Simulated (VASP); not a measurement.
# In8BAs8Cl3 in VASP: a series of runs

In8BAs8Cl3 is run at these levels: PBE; tasks: single point.

Everything below comes from runs of VASP 6.6.1. Logs are shortened: lines on timing, memory, paths and dates and some standing lists are left out, and cuts for length are marked.

**1. The cell of the first run**

The cell holds a slab with vacuum, 20 atoms: a = 8.637 Å, b = 6.107 Å, c = 19.478 Å, α = 90.00°, β = 90.00°, γ = 90.00°.

**2. Single point, PBE**

Contents of INCAR:

```
PREC = Accurate
ENCUT = 520
EDIFF = 1E-6
ISMEAR = -1
SIGMA = 0.1
LREAL = Auto
LASPH = T
NELM = 60
ALGO = Normal
ISIF = 2
LWAVE = F
LCHARG = T
GGA = PE
LELF = T
LVHAR = T
NBANDS = 100
```

Contents of KPOINTS:

```
Automatic mesh
0
Gamma
  1 2 1
```

Contents of POSCAR:

```
In8BAs8Cl3
1.0
    8.6367770000      0.0000000000      0.0000000000
    0.0000000000      6.1071230000      0.0000000000
    0.0000000000      0.0000000000     19.4775820000
In As B Cl
8 8 1 3
Direct
   -0.0122267832      0.7918622238      0.1693382680
    0.2500006658      0.2500031521      0.0513410751
    0.7500019973      0.2500031521      0.0513410751
    0.5213518886      0.8200424324      0.1678391086
    0.4964815000      0.7634036518      0.3674583426
    0.7529081740      0.3177109745      0.2851740016
    0.2399853556      0.3514420784      0.2733706884
    0.0068891439      0.7886528567      0.3647732044
    0.0000000000      0.0000000000      0.0513410751
    0.7496662239      0.5169864763      0.1523546403
    0.2601433382      0.5589702385      0.1478931009
    0.5000013315      0.0000000000      0.0513410751
    0.4988666490      0.0937593692      0.2791311570
    0.2320078427      0.5243712956      0.4008659802
    0.7491567746      0.5438894877      0.3936320227
    0.0001968327      0.0657592781      0.2708036347
    0.6610220456      0.6506173201      0.5846054197
    0.5178667922      0.7911417537      0.5391428977
    0.6300961574      0.3905767085      0.6138287596
    0.8459637200      0.7799253429      0.5872443510
```

Potentials or basis: VASP PAW PBE potentials, release 64 (In_d, As, B, Cl).

The run is started by

```console
> cat potpaw_PBE.64/In_d/POTCAR potpaw_PBE.64/As/POTCAR potpaw_PBE.64/B/POTCAR potpaw_PBE.64/Cl/POTCAR > POTCAR
> mpirun -np 1 vasp_std > vasp.out
```

OUTCAR:

```text
PREC = Accurate
   ENCUT = 520
   EDIFF = 1E-6
   ISMEAR = -1
   LREAL = Auto
   LASPH = T
   NELM = 60
   ISIF = 2
   GGA = PE

 ion  position               nearest neighbor table
   1  0.988  0.792  0.169-  16 2.59   9 2.63  10 2.68  11 2.78   8 3.81   7 4.01
   2  0.250  0.250  0.051-  12 2.64   9 2.64  11 2.67
   3  0.750  0.250  0.051-  10 2.56   9 2.64  12 2.64   4 3.99
   4  0.521  0.820  0.168-  12 2.53  10 2.72  13 2.74  11 2.79   5 3.91   3 3.99
   5  0.496  0.763  0.367-  15 2.61  13 2.65  14 2.79   7 3.82   6 3.86   4 3.91
   6  0.753  0.318  0.285-  15 2.52  13 2.59  16 2.65  10 2.86   5 3.86   8 3.94
   7  0.240  0.351  0.273-  14 2.70  16 2.71  13 2.74  11 2.76   8 3.79   5 3.82   1 4.01
   8  0.007  0.789  0.365-  16 2.49  14 2.62  15 2.74   7 3.79   1 3.81   6 3.94
   9  0.000  0.000  0.051-   1 2.63   3 2.64   2 2.64
  10  0.750  0.517  0.152-   3 2.56   1 2.68   4 2.72   6 2.86
  11  0.260  0.559  0.148-   2 2.67   7 2.76   1 2.78   4 2.79
  12  0.500  0.000  0.051-   4 2.53   2 2.64   3 2.64
  13  0.499  0.094  0.279-   6 2.59   5 2.65   7 2.74   4 2.74
  14  0.232  0.524  0.401-   8 2.62   7 2.70   5 2.79
  15  0.749  0.544  0.394-   6 2.52   5 2.61   8 2.74
  16  0.000  0.066  0.271-   8 2.49   1 2.59   6 2.65   7 2.71
  17  0.661  0.651  0.585-  19 1.71  18 1.75  20 1.78
  18  0.518  0.791  0.539-  17 1.75
  19  0.630  0.391  0.614-  17 1.71
  20  0.846  0.780  0.587-  17 1.78

  LATTYP: Found a simple orthorhombic cell.
 ALAT       =     6.1071230000
 B/A-ratio  =     1.4142136977
 C/A-ratio  =     3.1893220425

  Lattice vectors:

 A1 = (   0.0000000000,  -6.1071230000,   0.0000000000)
 A2 = (   8.6367770000,   0.0000000000,   0.0000000000)
 A3 = (   0.0000000000,   0.0000000000,  19.4775820000)

Analysis of symmetry for initial positions (statically):
=====================================================================
 Subroutine PRICEL returns:
 Original cell was already a primitive cell.

 Routine SETGRP: Setting up the symmetry group for a
 simple orthorhombic supercell.

 Subroutine GETGRP returns: Found  1 space group operations
 (whereof  1 operations were pure point group operations)
 out of a pool of  8 trial point group operations.

The static configuration has the point symmetry C_1 .

Analysis of symmetry for dynamics (positions and initial velocities):
=====================================================================
 Subroutine PRICEL returns:
 Original cell was already a primitive cell.

 Routine SETGRP: Setting up the symmetry group for a
 simple orthorhombic supercell.

 Subroutine GETGRP returns: Found  1 space group operations
 (whereof  1 operations were pure point group operations)
 out of a pool of  8 trial point group operations.

The dynamic configuration has the point symmetry C_1 .

 Subroutine INISYM returns: Found  1 space group operations
 (whereof  1 operations are pure point group operations),
 and found     1 'primitive' translations

----------------------------------------------------------------------------------------

                                     Primitive cell

  volume of cell :    1027.3618

  direct lattice vectors                    reciprocal lattice vectors
     8.636777000  0.000000000  0.000000000     0.115783932  0.000000000  0.000000000
     0.000000000  6.107123000  0.000000000     0.000000000  0.163743222  0.000000000
     0.000000000  0.000000000 19.477582000     0.000000000  0.000000000  0.051341075

  length of vectors
     8.636777000  6.107123000 19.477582000     0.115783932  0.163743222  0.051341075

  position of ions in fractional coordinates (direct lattice)
     0.987773217  0.791862224  0.169338268
     0.250000666  0.250003152  0.051341075
     0.750001997  0.250003152  0.051341075
     0.521351889  0.820042432  0.167839109
     0.496481500  0.763403652  0.367458343
     0.752908174  0.317710975  0.285174002
[... 12 lines left out ...]
     0.630096157  0.390576708  0.613828760
     0.845963720  0.779925343  0.587244351

  ion indices of the primitive-cell ions
   primitive index   ion index
                 1           1
                 2           2
                 3           3
                 4           4
                 5           5
                 6           6
[... 12 lines left out ...]
                19          19
                20          20

----------------------------------------------------------------------------------------

 KPOINTS: Automatic mesh

Automatic generation of k-mesh.
 Grid dimensions read from file:
 generate k-points for:    1    2    1

 Generating k-lattice:

  Cartesian coordinates                     Fractional coordinates (reciprocal lattice)
     0.115783932  0.000000000  0.000000000     1.000000000  0.000000000  0.000000000
     0.000000000  0.081871611  0.000000000     0.000000000  0.500000000  0.000000000
     0.000000000  0.000000000  0.051341075     0.000000000  0.000000000  1.000000000

  Length of vectors
     0.115783932  0.081871611  0.051341075

  Shift w.r.t. Gamma in fractional coordinates (k-lattice)
     0.000000000  0.000000000  0.000000000

 Subroutine IBZKPT returns following result:
 ===========================================

 Found      2 irreducible k-points:

 Following reciprocal coordinates:
            Coordinates               Weight
  0.000000  0.000000  0.000000      1.000000
  0.000000  0.500000  0.000000      1.000000
   k-points           NKPTS =      2   k-points in BZ     NKDIM =      2   number of bands    NBANDS=    100
   number of dos      NEDOS =    301   number of ions     NIONS =     20
   total plane-waves  NPLWV = 460800
   dimension x,y,z NGX =    64 NGY =   48 NGZ =  150
   dimension x,y,z NGXF=   128 NGYF=   96 NGZF=  300
   ions per type =               8   8   1   3
   NGX,Y,Z   is equivalent  to a cutoff of  12.32, 13.07, 12.80 a.u.
   NGXF,Y,Z  is equivalent  to a cutoff of  24.64, 26.13, 25.61 a.u.
 SYSTEM =  unknown system
   PREC   = accura    normal or accurate (medium, high low for compatibility)
   ISTART =      0    job   : 0-new  1-cont  2-samecut
   ICHARG =      2    charge: 1-file 2-atom 10-const
   ISPIN  =      1    spin polarized calculation?
   LNONCOLLINEAR =      F non collinear calculations
   LSORBIT =      F    spin-orbit coupling
   LASPH  =      T    aspherical Exc in radial PAW
   ENCUT  =  520.0 eV  38.22 Ry    6.18 a.u.  16.06 11.36 36.22*2*pi/ulx,y,z
   NELM   =     60;   NELMIN=  2; NELMDL= -5     # of ELM steps
   EDIFF  = 0.1E-05   stopping-criterion for ELM
   LREAL  =      T    real-space projection
   EDIFFG = 0.1E-04   stopping-criterion for IOM
   NSW    =      0    number of steps for IOM
   IBRION =     -1    ionic relax: 0-MD 1-quasi-New 2-CG
   NFREE  =      0    steps in history (QN), initial steepest desc. (CG)
   ISIF   =      2    stress and relaxation
   ISYM   =      2    0-nonsym 1-usesym 2-fastsym
   POTIM  = 0.5000    time-step for ionic-motion
   TEBEG  =    0.0;   TEEND  =   0.0 temperature during run
   PSTRESS=    0.0 pullay stress
   NELECT =     168.0000    total number of electrons
   NUPDOWN=      -1.0000    fix difference up-down
   EMIN   =  10.00;   EMAX   =-10.00  energy-range for DOS
   EFERMI =   0.00;   METHOD = LEGACY
   ISMEAR =    -1;   SIGMA  =   0.10  broadening in eV -4-tet -1-fermi 0-gaus
   EFERMI_NEDOS =   21; number of points for ismear=-14 and -15
   IALGO  =     38    algorithm
   IMIX   =      4    mixing-type and parameters
     AMIX     =   0.40;   BMIX     =  1.00
     AMIX_MAG =   1.60;   BMIX_MAG =  1.00
  volume/ion in A,a.u.               =      51.37       346.65
  Fermi-wavevector in a.u.,A,eV,Ry     =   0.895234  1.691748 10.904317  0.801445
  Thomas-Fermi vector in A             =   2.017541
   LORBIT       =      0    0 simple, 1 ext, 2 COOP (PROOUT), +10 PAW based schemes
   GGA     = PE    functional components
   LHFCALC =     F    Hartree Fock is set to
   AEXX    =    0.0000 exact exchange contribution
   IVDW    =     0    specifies the selected vdW correction
   LEPSILON=     F    determine dielectric tensor
   LRPA    =     F    only Hartree local field effects (RPA)
 non-spin polarized calculation
  energy-cutoff  :      520.00
  volume of cell :     1027.36
 maximum number of plane-waves:     27686
   NGX = 33   NGY = 23   NGZ = 73

 number of electron     168.0000017 magnetization

 Free energy of the ion-electron system (eV)
  ---------------------------------------------------
  ext. energy  EPLUGINS =         0.00000000
  ---------------------------------------------------
  free energy    TOTEN  =       -70.82189786 eV

  energy without entropy =      -70.70977725  energy(sigma->0) =      -70.76583756

 E-fermi :   0.3375     XC(G=0):  -5.5558

 val. band max:        0.1945838060   @ k =   0.0000   0.0000   0.0000
 cond. band min:       0.4963905225   @ k =   0.0000   0.0000   0.0000
 fundamental gap:      0.3018067165
 Fermi energy:         0.3374825028

 k-point     1 :       0.0000    0.0000    0.0000
  band No.  band energies     occupation
      1     -18.1190      2.00000
      2     -17.0156      2.00000
      3     -16.6825      2.00000
      4     -14.5911      2.00000
      5     -14.5205      2.00000
      6     -14.4904      2.00000
[... 88 lines left out ...]
     95       2.5663      0.00000
     96       2.6583      0.00000

 k-point     2 :       0.0000    0.5000    0.0000
  band No.  band energies     occupation
      1     -18.0998      2.00000
      2     -17.0431      2.00000
      3     -16.6831      2.00000
      4     -14.5863      2.00000
      5     -14.5286      2.00000
      6     -14.4782      2.00000
[... 88 lines left out ...]
     95       2.9058      0.00000
     96       3.2285      0.00000
 [bands above 96 left out]

------------------------ aborting loop because EDIFF is reached ----------------------------------------

  FORCE on cell =-STRESS in cart. coord.  units (eV):
  Direction    XX          YY          ZZ          XY          YZ          ZX
  --------------------------------------------------------------------------------------
  -------------------------------------------------------------------------------------
  Total       10.4094274      1.0477774      4.6855617     -1.5676781      0.6160605      1.5437535
  in kB       16.2335689      1.6340156      7.3071635     -2.4448041      0.9607503      2.4074934
  external PRESSURE =       8.3915827 kB  Pullay stress =       0.0000000 kB

 VOLUME and BASIS-vectors are now :
 -----------------------------------------------------------------------------
  energy-cutoff  :      520.00
  volume of cell :     1027.36
      direct lattice vectors                 reciprocal lattice vectors
     8.636777000  0.000000000  0.000000000     0.115783932  0.000000000  0.000000000
     0.000000000  6.107123000  0.000000000     0.000000000  0.163743222  0.000000000
     0.000000000  0.000000000 19.477582000     0.000000000  0.000000000  0.051341075

 POSITION                                       TOTAL-FORCE (eV/Angst)
 -----------------------------------------------------------------------------------
      8.53118      4.83600      3.29830         0.483788     -0.427873     -0.664235
      2.15920      1.52680      1.00000        -0.077360     -0.293392      0.813557
      6.47760      1.52680      1.00000         0.055875     -0.711291      0.085737
      4.50280      5.00810      3.26910        -0.364931     -0.320282      0.642968
      4.28800      4.66220      7.15720        -0.565106     -0.059899     -0.177779
      6.50270      1.94030      5.55450         0.120838      0.030466     -0.902544
[... 12 lines left out ...]
      5.44200      2.38530     11.95590        -0.048943     -0.432971      0.393071
      7.30640      4.76310     11.43810        -0.523927     -0.390909      0.293252
 -----------------------------------------------------------------------------------
    total drift:                               -0.019595     -0.005036     -0.013056

  FREE ENERGIE OF THE ION-ELECTRON SYSTEM (eV)
  ---------------------------------------------------
  free  energy   TOTEN  =       -70.8218978642 eV

  energy  without entropy=      -70.7097772466  energy(sigma->0) =      -70.76583756
```

Wall time 5.8 min (1 thread of Intel Xeon 6975P-C (Granite Rapids), shared host); peak memory 0.94 GiB.

What came out:

| Quantity | Value |
| --- | --- |
| Free energy | -70.8219 eV |
| Largest force | 1.572 eV/Å |
| Band gap on the k mesh | 0.30 eV |

Forces in eV/Å, atoms in the order of the input:
```
In   0.484 -0.428 -0.664
In  -0.077 -0.293  0.814
In   0.056 -0.711  0.086
In  -0.365 -0.320  0.643
In  -0.565 -0.060 -0.178
In   0.121  0.030 -0.903
In   0.264 -0.040 -0.175
In  -0.395 -0.892  0.631
As  -0.051  0.202 -0.953
As   0.001  0.804  1.103
As  -0.208  0.370  0.635
As   0.040  0.411 -1.517
As  -0.513 -0.747  0.044
As   0.697  0.310 -0.299
As   0.445  0.505  0.576
As   0.106  0.791 -0.017
B    0.960  0.734 -0.755
Cl  -0.426  0.158  0.242
Cl  -0.049 -0.433  0.393
Cl  -0.524 -0.391  0.293
```

Caveat: the k points lie up to 0.73 Å⁻¹ apart; spin-orbit coupling is left out, which moves the levels of the heavy elements.

**3. Single point, PBE**

Contents of INCAR:

```
SYSTEM = In8BAs8Cl3
ALGO = Normal
EDIFF = 1E-6
ENCUT = 520
GGA = PE
ISIF = 2
ISMEAR = -1
LASPH = .TRUE.
LCHARG = .TRUE.
LELF = .TRUE.
LREAL = Auto
LVHAR = .TRUE.
LWAVE = .FALSE.
NBANDS = 100
NELM = 60
PREC = Accurate
SIGMA = 0.1
```

Contents of KPOINTS:

```
k-points
0
G
  1 2 1
  0 0 0
```

Contents of POSCAR:

```
In8BAs8Cl3
1.0
    8.6367770000      0.0000000000      0.0000000000
    0.0000000000      6.1071230000      0.0000000000
    0.0000000000      0.0000000000     19.4775820000
In As B Cl
8 8 1 3
Direct
   -0.0022462083      0.7954482004      0.1651180316
    0.2500006658      0.2500031521      0.0513410751
    0.7500019973      0.2500031521      0.0513410751
    0.5287736386      0.8484518815      0.1761460945
    0.4927532574      0.7699370063      0.3649837028
    0.7591489279      0.3238022224      0.2792492415
    0.2475460464      0.3501976299      0.2711116811
   -0.0015862399      0.8030950089      0.3723254765
    0.0000000000      0.0000000000      0.0513410751
    0.7522366272      0.5628182043      0.1566005472
    0.2710386062      0.5830568665      0.1509273584
    0.5000013315      0.0000000000      0.0513410751
    0.4844399711      0.0888143239      0.2836491716
    0.2430999434      0.5084063314      0.3974107258
    0.7696968441      0.5571690631      0.3987507279
    0.0097142719      0.0903207615      0.2660751216
    0.6665333608      0.6697589028      0.5611066096
    0.4944552812      0.7956446923      0.5270007335
    0.6145116402      0.4299405792      0.6115800206
    0.8509076939      0.7702317441      0.5740188900
```

Potentials or basis: VASP PAW PBE potentials, release 64 (In_d, As, B, Cl).

The run is started by

```console
> cat potpaw_PBE.64/In_d/POTCAR potpaw_PBE.64/As/POTCAR potpaw_PBE.64/B/POTCAR potpaw_PBE.64/Cl/POTCAR > POTCAR
> mpirun -np 1 vasp_std > vasp.out
```

Wall time 4.9 min (1 thread of Intel Xeon 6975P-C (Granite Rapids), shared host); peak memory 0.92 GiB.

Results (log left out):

| Item | Value |
| --- | --- |
| Free energy | -70.4562 eV |
| Largest force | 2.019 eV/Å |
| Band gap on the k mesh | 0.33 eV |

Forces in eV/Å, atoms in the order of the input:
```
In   0.860  0.040  0.444
In   0.039  0.140  1.104
In  -0.061 -0.009  0.765
In  -0.584 -0.222 -0.444
In   0.220 -1.268  0.805
In  -0.453  0.465  0.101
In  -0.154  0.772 -0.283
In   1.005  0.035 -0.664
As  -0.003  0.624 -1.415
As  -0.221 -0.865  0.102
As  -0.145 -0.399  0.089
As   0.086  0.216 -0.886
As   0.990  0.558 -0.030
As   0.201  0.876 -0.276
As  -1.440 -0.153 -0.152
As  -0.325 -0.920  0.582
B   -1.385 -1.046  1.033
Cl   0.957  0.197  0.153
Cl   0.417  0.546 -0.660
Cl  -0.005  0.412 -0.369
```

Levels at points of the mesh, in eV from the valence-band top:
```tsv
k point	band 80	band 81	band 82	band 83	band 84	band 85	band 86	band 87	band 88	band 89
(0.00, 0.00, 0.00)	-0.91	-0.74	-0.62	-0.32	0.00	0.33	0.86	1.15	1.35	1.53
(0.00, 0.50, 0.00)	-0.92	-0.78	-0.71	-0.64	-0.54	0.52	0.77	1.01	1.31	1.52
```

Caveat: the k points lie up to 0.73 Å⁻¹ apart; spin-orbit coupling is left out, which moves the levels of the heavy elements.

(Part 1 of 2 ends here.)
